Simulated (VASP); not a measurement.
# ScPt (Pm-3m) in VASP: notebook

The runs below take ScPt through single point, with r2SCAN.

Everything below comes from runs of VASP 6.6.1. Logs are shortened: lines on timing, memory, paths and dates and some standing lists are left out, and cuts for length are marked.

### Step 1. The cell of the first run

Symmetry: Pm-3m, No. 221, cubic system. The conventional cell has a = 3.220 Å, b = 3.220 Å, c = 3.220 Å, α = 90.00°, β = 90.00°, γ = 90.00°. Sc (site symmetry m-3m) has 8 Pt at 2.79 Å and 6 Sc at 3.22 Å within 3.7 Å. Within 3.7 Å of Pt (site symmetry m-3m) lie 8 Sc at 2.79 Å and 6 Pt at 3.22 Å.

### Step 2. Single point, r2SCAN

Input file POSCAR:

```
ScPt
1.0
    3.2199218400      0.0000000000      0.0000000000
    0.0000000000      3.2199218400      0.0000000000
    0.0000000000      0.0000000000      3.2199218400
Sc Pt
1 1
Direct
    0.5000000000      0.5000000000      0.5000000000
    0.0000000000      0.0000000000      0.0000000000
```

Input file INCAR.step1:

```
SYSTEM = ScPt
ALGO = Normal
EDIFF = 1E-4
ENCUT = 520
GGA = PE
ISMEAR = -1
LASPH = .TRUE.
LCHARG = .FALSE.
LREAL = .FALSE.
LWAVE = .TRUE.
NBANDS = 18
NELM = 60
PREC = Accurate
SIGMA = 0.1
```

Input file INCAR.step2:

```
SYSTEM = ScPt
ALGO = Normal
EDIFF = 1E-7
ENCUT = 520
ISIF = 2
ISMEAR = -1
ISTART = 1
LASPH = .TRUE.
LCHARG = .TRUE.
LELF = .TRUE.
LMIXTAU = .TRUE.
LREAL = .FALSE.
LVHAR = .TRUE.
LWAVE = .FALSE.
METAGGA = R2SCAN
NBANDS = 18
NELM = 60
PREC = Accurate
SIGMA = 0.1
```

Input file KPOINTS:

```
k-points
0
G
  10 10 10
  0 0 0
```

Potentials or basis: VASP PAW PBE potentials, release 64 (Sc_sv, Pt).

The run is started by

```sh
> cat potpaw_PBE.64/Sc_sv/POTCAR potpaw_PBE.64/Pt/POTCAR > POTCAR
> cp INCAR.step1 INCAR
> mpirun -np 1 vasp_std > vasp.out
> cp INCAR.step2 INCAR
> mpirun -np 1 vasp_std > vasp.out
```

OUTCAR:

```text
SYSTEM = ScPt
   EDIFF = 1E-7
   ENCUT = 520
   ISIF = 2
   ISMEAR = -1
   ISTART = 1
   LASPH = .TRUE.
   LREAL = .FALSE.
   METAGGA = R2SCAN
   NELM = 60
   PREC = Accurate

 ion  position               nearest neighbor table
   1  0.500  0.500  0.500-   2 2.79   2 2.79   2 2.79   2 2.79   2 2.79   2 2.79   2 2.79   2 2.79

   2  0.000  0.000  0.000-   1 2.79   1 2.79   1 2.79   1 2.79   1 2.79   1 2.79   1 2.79   1 2.79

  LATTYP: Found a simple cubic cell.
 ALAT       =     3.2199218400

  Lattice vectors:

 A1 = (   3.2199218400,   0.0000000000,   0.0000000000)
 A2 = (   0.0000000000,   3.2199218400,   0.0000000000)
 A3 = (   0.0000000000,   0.0000000000,   3.2199218400)

Analysis of symmetry for initial positions (statically):
=====================================================================
 Subroutine PRICEL returns:
 Original cell was already a primitive cell.

 Routine SETGRP: Setting up the symmetry group for a
 simple cubic supercell.

 Subroutine GETGRP returns: Found 48 space group operations
 (whereof 48 operations were pure point group operations)
 out of a pool of 48 trial point group operations.

The static configuration has the point symmetry O_h .

Analysis of symmetry for dynamics (positions and initial velocities):
=====================================================================
 Subroutine PRICEL returns:
 Original cell was already a primitive cell.

 Routine SETGRP: Setting up the symmetry group for a
 simple cubic supercell.

 Subroutine GETGRP returns: Found 48 space group operations
 (whereof 48 operations were pure point group operations)
 out of a pool of 48 trial point group operations.

The dynamic configuration has the point symmetry O_h .

 Subroutine INISYM returns: Found 48 space group operations
 (whereof 48 operations are pure point group operations),
 and found     1 'primitive' translations

----------------------------------------------------------------------------------------

                                     Primitive cell

  volume of cell :      33.3838

  direct lattice vectors                    reciprocal lattice vectors
     3.219921840  0.000000000  0.000000000     0.310566545  0.000000000  0.000000000
     0.000000000  3.219921840  0.000000000     0.000000000  0.310566545  0.000000000
     0.000000000  0.000000000  3.219921840     0.000000000  0.000000000  0.310566545

  length of vectors
     3.219921840  3.219921840  3.219921840     0.310566545  0.310566545  0.310566545

  position of ions in fractional coordinates (direct lattice)
[... 78 lines left out ...]
   NELM   =     60;   NELMIN=  2; NELMDL=  0     # of ELM steps
   EDIFF  = 0.1E-06   stopping-criterion for ELM
   LREAL  =      F    real-space projection
   EDIFFG = 0.1E-05   stopping-criterion for IOM
   NSW    =      0    number of steps for IOM
   IBRION =     -1    ionic relax: 0-MD 1-quasi-New 2-CG
   NFREE  =      0    steps in history (QN), initial steepest desc. (CG)
   ISIF   =      2    stress and relaxation
   ISYM   =      2    0-nonsym 1-usesym 2-fastsym
   POTIM  = 0.5000    time-step for ionic-motion
   TEBEG  =    0.0;   TEEND  =   0.0 temperature during run
   PSTRESS=    0.0 pullay stress
   NELECT =      21.0000    total number of electrons
   NUPDOWN=      -1.0000    fix difference up-down
   EMIN   =  10.00;   EMAX   =-10.00  energy-range for DOS
   EFERMI =   0.00;   METHOD = LEGACY
   ISMEAR =    -1;   SIGMA  =   0.10  broadening in eV -4-tet -1-fermi 0-gaus
   EFERMI_NEDOS =   21; number of points for ismear=-14 and -15
   IALGO  =     38    algorithm
   IMIX   =      4    mixing-type and parameters
     AMIX     =   0.40;   BMIX     =  1.00
     AMIX_MAG =   1.60;   BMIX_MAG =  1.00
  volume/ion in A,a.u.               =      16.69       112.64
  Fermi-wavevector in a.u.,A,eV,Ry     =   1.402714  2.650746 26.770929  1.967608
  Thomas-Fermi vector in A             =   2.525449
   LORBIT       =      0    0 simple, 1 ext, 2 COOP (PROOUT), +10 PAW based schemes
   METAGGA = R2SCAN    functional components
   LHFCALC =     F    Hartree Fock is set to
   AEXX    =    0.0000 exact exchange contribution
   IVDW    =     0    specifies the selected vdW correction
   LEPSILON=     F    determine dielectric tensor
   LRPA    =     F    only Hartree local field effects (RPA)
 non-spin polarized calculation
  energy-cutoff  :      520.00
  volume of cell :       33.38
 maximum number of plane-waves:       916
 NGX is ok and might be reduce to    24
   NGX = 11   NGY = 11   NGZ = 11

 number of electron      21.0000005 magnetization

 Free energy of the ion-electron system (eV)
  ---------------------------------------------------
  ext. energy  EPLUGINS =         0.00000000
  ---------------------------------------------------
  free energy    TOTEN  =       -65.43147817 eV

  energy without entropy =      -65.38278060  energy(sigma->0) =      -65.40712939

 E-fermi :   8.6626     XC(G=0): -13.1857

 val. band max:        8.6400862475   @ k =   0.5000   0.4000   0.3000
 cond. band min:       8.7516088348   @ k =   0.4000   0.2000   0.2000
 fundamental gap:      0.1115225873
 Fermi energy:         8.6625940073

 k-point     1 :       0.0000    0.0000    0.0000
  band No.  band energies     occupation
      1     -43.2751      2.00000
      2     -20.8343      2.00000
      3     -20.8343      2.00000
      4     -20.8343      2.00000
      5      -0.2151      2.00000
      6       2.7599      2.00000
[... 481 lines left out ...]
      5       1.6486      2.00000
      6       3.4679      2.00000
[... 10 lines left out ...]
     17      19.1098      0.00000
     18      19.8500      0.00000

 [... further k-points ...]

------------------------ aborting loop because EDIFF is reached ----------------------------------------

  FORCE on cell =-STRESS in cart. coord.  units (eV):
  Direction    XX          YY          ZZ          XY          YZ          ZX
  --------------------------------------------------------------------------------------
  -------------------------------------------------------------------------------------
  Total        2.3391814      2.3391814      2.3391814      0.0000000      0.0000000      0.0000000
  in kB      112.2634772    112.2634772    112.2634772      0.0000000      0.0000000      0.0000000
  external PRESSURE =     112.2634772 kB  Pullay stress =       0.0000000 kB

 VOLUME and BASIS-vectors are now :
 -----------------------------------------------------------------------------
  energy-cutoff  :      520.00
  volume of cell :       33.38
      direct lattice vectors                 reciprocal lattice vectors
     3.219921840  0.000000000  0.000000000     0.310566545  0.000000000  0.000000000
     0.000000000  3.219921840  0.000000000     0.000000000  0.310566545  0.000000000
     0.000000000  0.000000000  3.219921840     0.000000000  0.000000000  0.310566545

 POSITION                                       TOTAL-FORCE (eV/Angst)
 -----------------------------------------------------------------------------------
      1.60996      1.60996      1.60996         0.000000      0.000000      0.000000
      0.00000      0.00000      0.00000         0.000000      0.000000      0.000000
 -----------------------------------------------------------------------------------
    total drift:                                0.000000      0.000000     -0.000000

  FREE ENERGIE OF THE ION-ELECTRON SYSTEM (eV)
  ---------------------------------------------------
  free  energy   TOTEN  =       -65.4314781711 eV

  energy  without entropy=      -65.3827806029  energy(sigma->0) =      -65.40712939
```

OUTCAR.step1:

```text
SYSTEM = ScPt
   EDIFF = 1E-4
   ENCUT = 520
   GGA = PE
   ISMEAR = -1
   LASPH = .TRUE.
   LREAL = .FALSE.
[... 725 lines left out ...]
      1.60996      1.60996      1.60996         0.000000      0.000000      0.000000
      0.00000      0.00000      0.00000         0.000000      0.000000      0.000000
 -----------------------------------------------------------------------------------
    total drift:                                0.000000      0.000000     -0.000000

  FREE ENERGIE OF THE ION-ELECTRON SYSTEM (eV)
  ---------------------------------------------------
  free  energy   TOTEN  =       -14.6791248596 eV

  energy  without entropy=      -14.6257443534  energy(sigma->0) =      -14.65243461
```

Run time: 42 s. Hardware: 1 thread of Intel Xeon 6975P-C (Granite Rapids), shared host; peak memory 0.17 GiB.

What came out:

```
Free energy            : -65.4315 eV
Pressure               : 11.2 GPa
Band gap on the k mesh : zero (an odd number of electrons rules out a gap without spin polarisation)
```

Levels at points of the mesh, in eV from the Fermi level:
| k point | band 7 | band 8 | band 9 | band 10 | band 11 | band 12 | band 13 | band 14 |
| --- | --- | --- | --- | --- | --- | --- | --- | --- |
| (0.00, 0.00, 0.00) | -5.90 | -3.22 | -3.22 | -3.22 | 1.71 | 1.71 | 3.80 | 3.80 |
| (0.50, 0.00, 0.00) | -3.67 | -3.67 | -3.60 | -2.78 | -1.00 | -0.05 | 1.28 | 1.28 |
| (0.50, 0.50, 0.00) | -4.40 | -4.40 | -1.79 | -0.88 | 0.20 | 0.20 | 2.25 | 3.87 |
| (0.50, 0.50, 0.50) | -4.87 | -1.72 | -1.72 | -1.66 | -1.66 | -1.66 | 3.40 | 4.10 |

Caveat: the cell stands under pressure; the PAW data sets were made with another functional, which shifts forces and pressure a little; spin-orbit coupling is left out, which moves the levels of the heavy elements.

### Step 3. Single point, r2SCAN

This run uses another cell than the first one, of 17.05 Å³/atom.

Input file POSCAR:

```
ScPt
1.0
    3.2425980900      0.0000000000      0.0000000000
    0.0000000000      3.2425980900      0.0000000000
    0.0000000000      0.0000000000      3.2425980900
Sc Pt
1 1
Direct
    0.5000000000      0.5000000000      0.5000000000
    0.0000000000      0.0000000000      0.0000000000
```

Input file INCAR.step1:

```
ALGO     = Normal         # electronic algorithm
EDIFF    = 1E-4           # SCF threshold, eV
ENCUT    = 520            # plane-wave cutoff, eV
GGA      = PE             # functional
ISMEAR   = -1             # smearing method
LASPH    = True           # aspherical terms in the spheres
LCHARG   = False          # write CHGCAR
LREAL    = False          # projectors in reciprocal space
LWAVE    = True           # write WAVECAR
NBANDS   = 18             # bands
NELM     = 80             # most SCF steps
PREC     = Accurate       # precision mode
SIGMA    = 0.1            # smearing width, eV
```

Input file INCAR.step2:

```
ALGO     = Normal         # electronic algorithm
EDIFF    = 1E-6           # SCF threshold, eV
ENCUT    = 520            # plane-wave cutoff, eV
ISIF     = 2              # what is computed and relaxed
ISMEAR   = -1             # smearing method
ISTART   = 1            
LASPH    = True           # aspherical terms in the spheres
LCHARG   = False          # write CHGCAR
LMIXTAU  = True         
LREAL    = False          # projectors in reciprocal space
LWAVE    = False          # write WAVECAR
METAGGA  = R2SCAN         # meta-GGA
NBANDS   = 18             # bands
NELM     = 80             # most SCF steps
PREC     = Accurate       # precision mode
SIGMA    = 0.1            # smearing width, eV
```

Input file KPOINTS:

```
k-points
0
Gamma
  10 10 10
```

Potentials or basis: VASP PAW PBE potentials, release 64 (Sc_sv, Pt).

The run is started by

```sh
> cat potpaw_PBE.64/Sc_sv/POTCAR potpaw_PBE.64/Pt/POTCAR > POTCAR
> cp INCAR.step1 INCAR
> mpirun -np 1 vasp_std > vasp.out
> cp INCAR.step2 INCAR
> mpirun -np 1 vasp_std > vasp.out
```

Wall time 46 s (1 thread of Intel Xeon 6975P-C (Granite Rapids), shared host); peak memory 0.16 GiB.

It converged, with:

- Free energy: -65.4727 eV
- Pressure: 7.3 GPa
- Band gap on the k mesh: zero (an odd number of electrons rules out a gap without spin polarisation)

Levels at points of the mesh, in eV from the Fermi level:
```tsv
k point	band 7	band 8	band 9	band 10	band 11	band 12	band 13	band 14
(0.00, 0.00, 0.00)	-5.73	-3.14	-3.14	-3.14	1.69	1.69	3.72	3.72
(0.50, 0.00, 0.00)	-3.59	-3.59	-3.53	-2.72	-1.00	0.00	1.28	1.28
(0.50, 0.50, 0.00)	-4.28	-4.28	-1.76	-0.88	0.19	0.19	2.21	3.78
(0.50, 0.50, 0.50)	-4.76	-1.69	-1.69	-1.59	-1.59	-1.59	3.29	4.01
```

Caveat: the cell stands under pressure; the PAW data sets were made with another functional, which shifts forces and pressure a little; spin-orbit coupling is left out, which moves the levels of the heavy elements.

The gap in the log of VASP goes by the Fermi energy; the results here count the filled bands.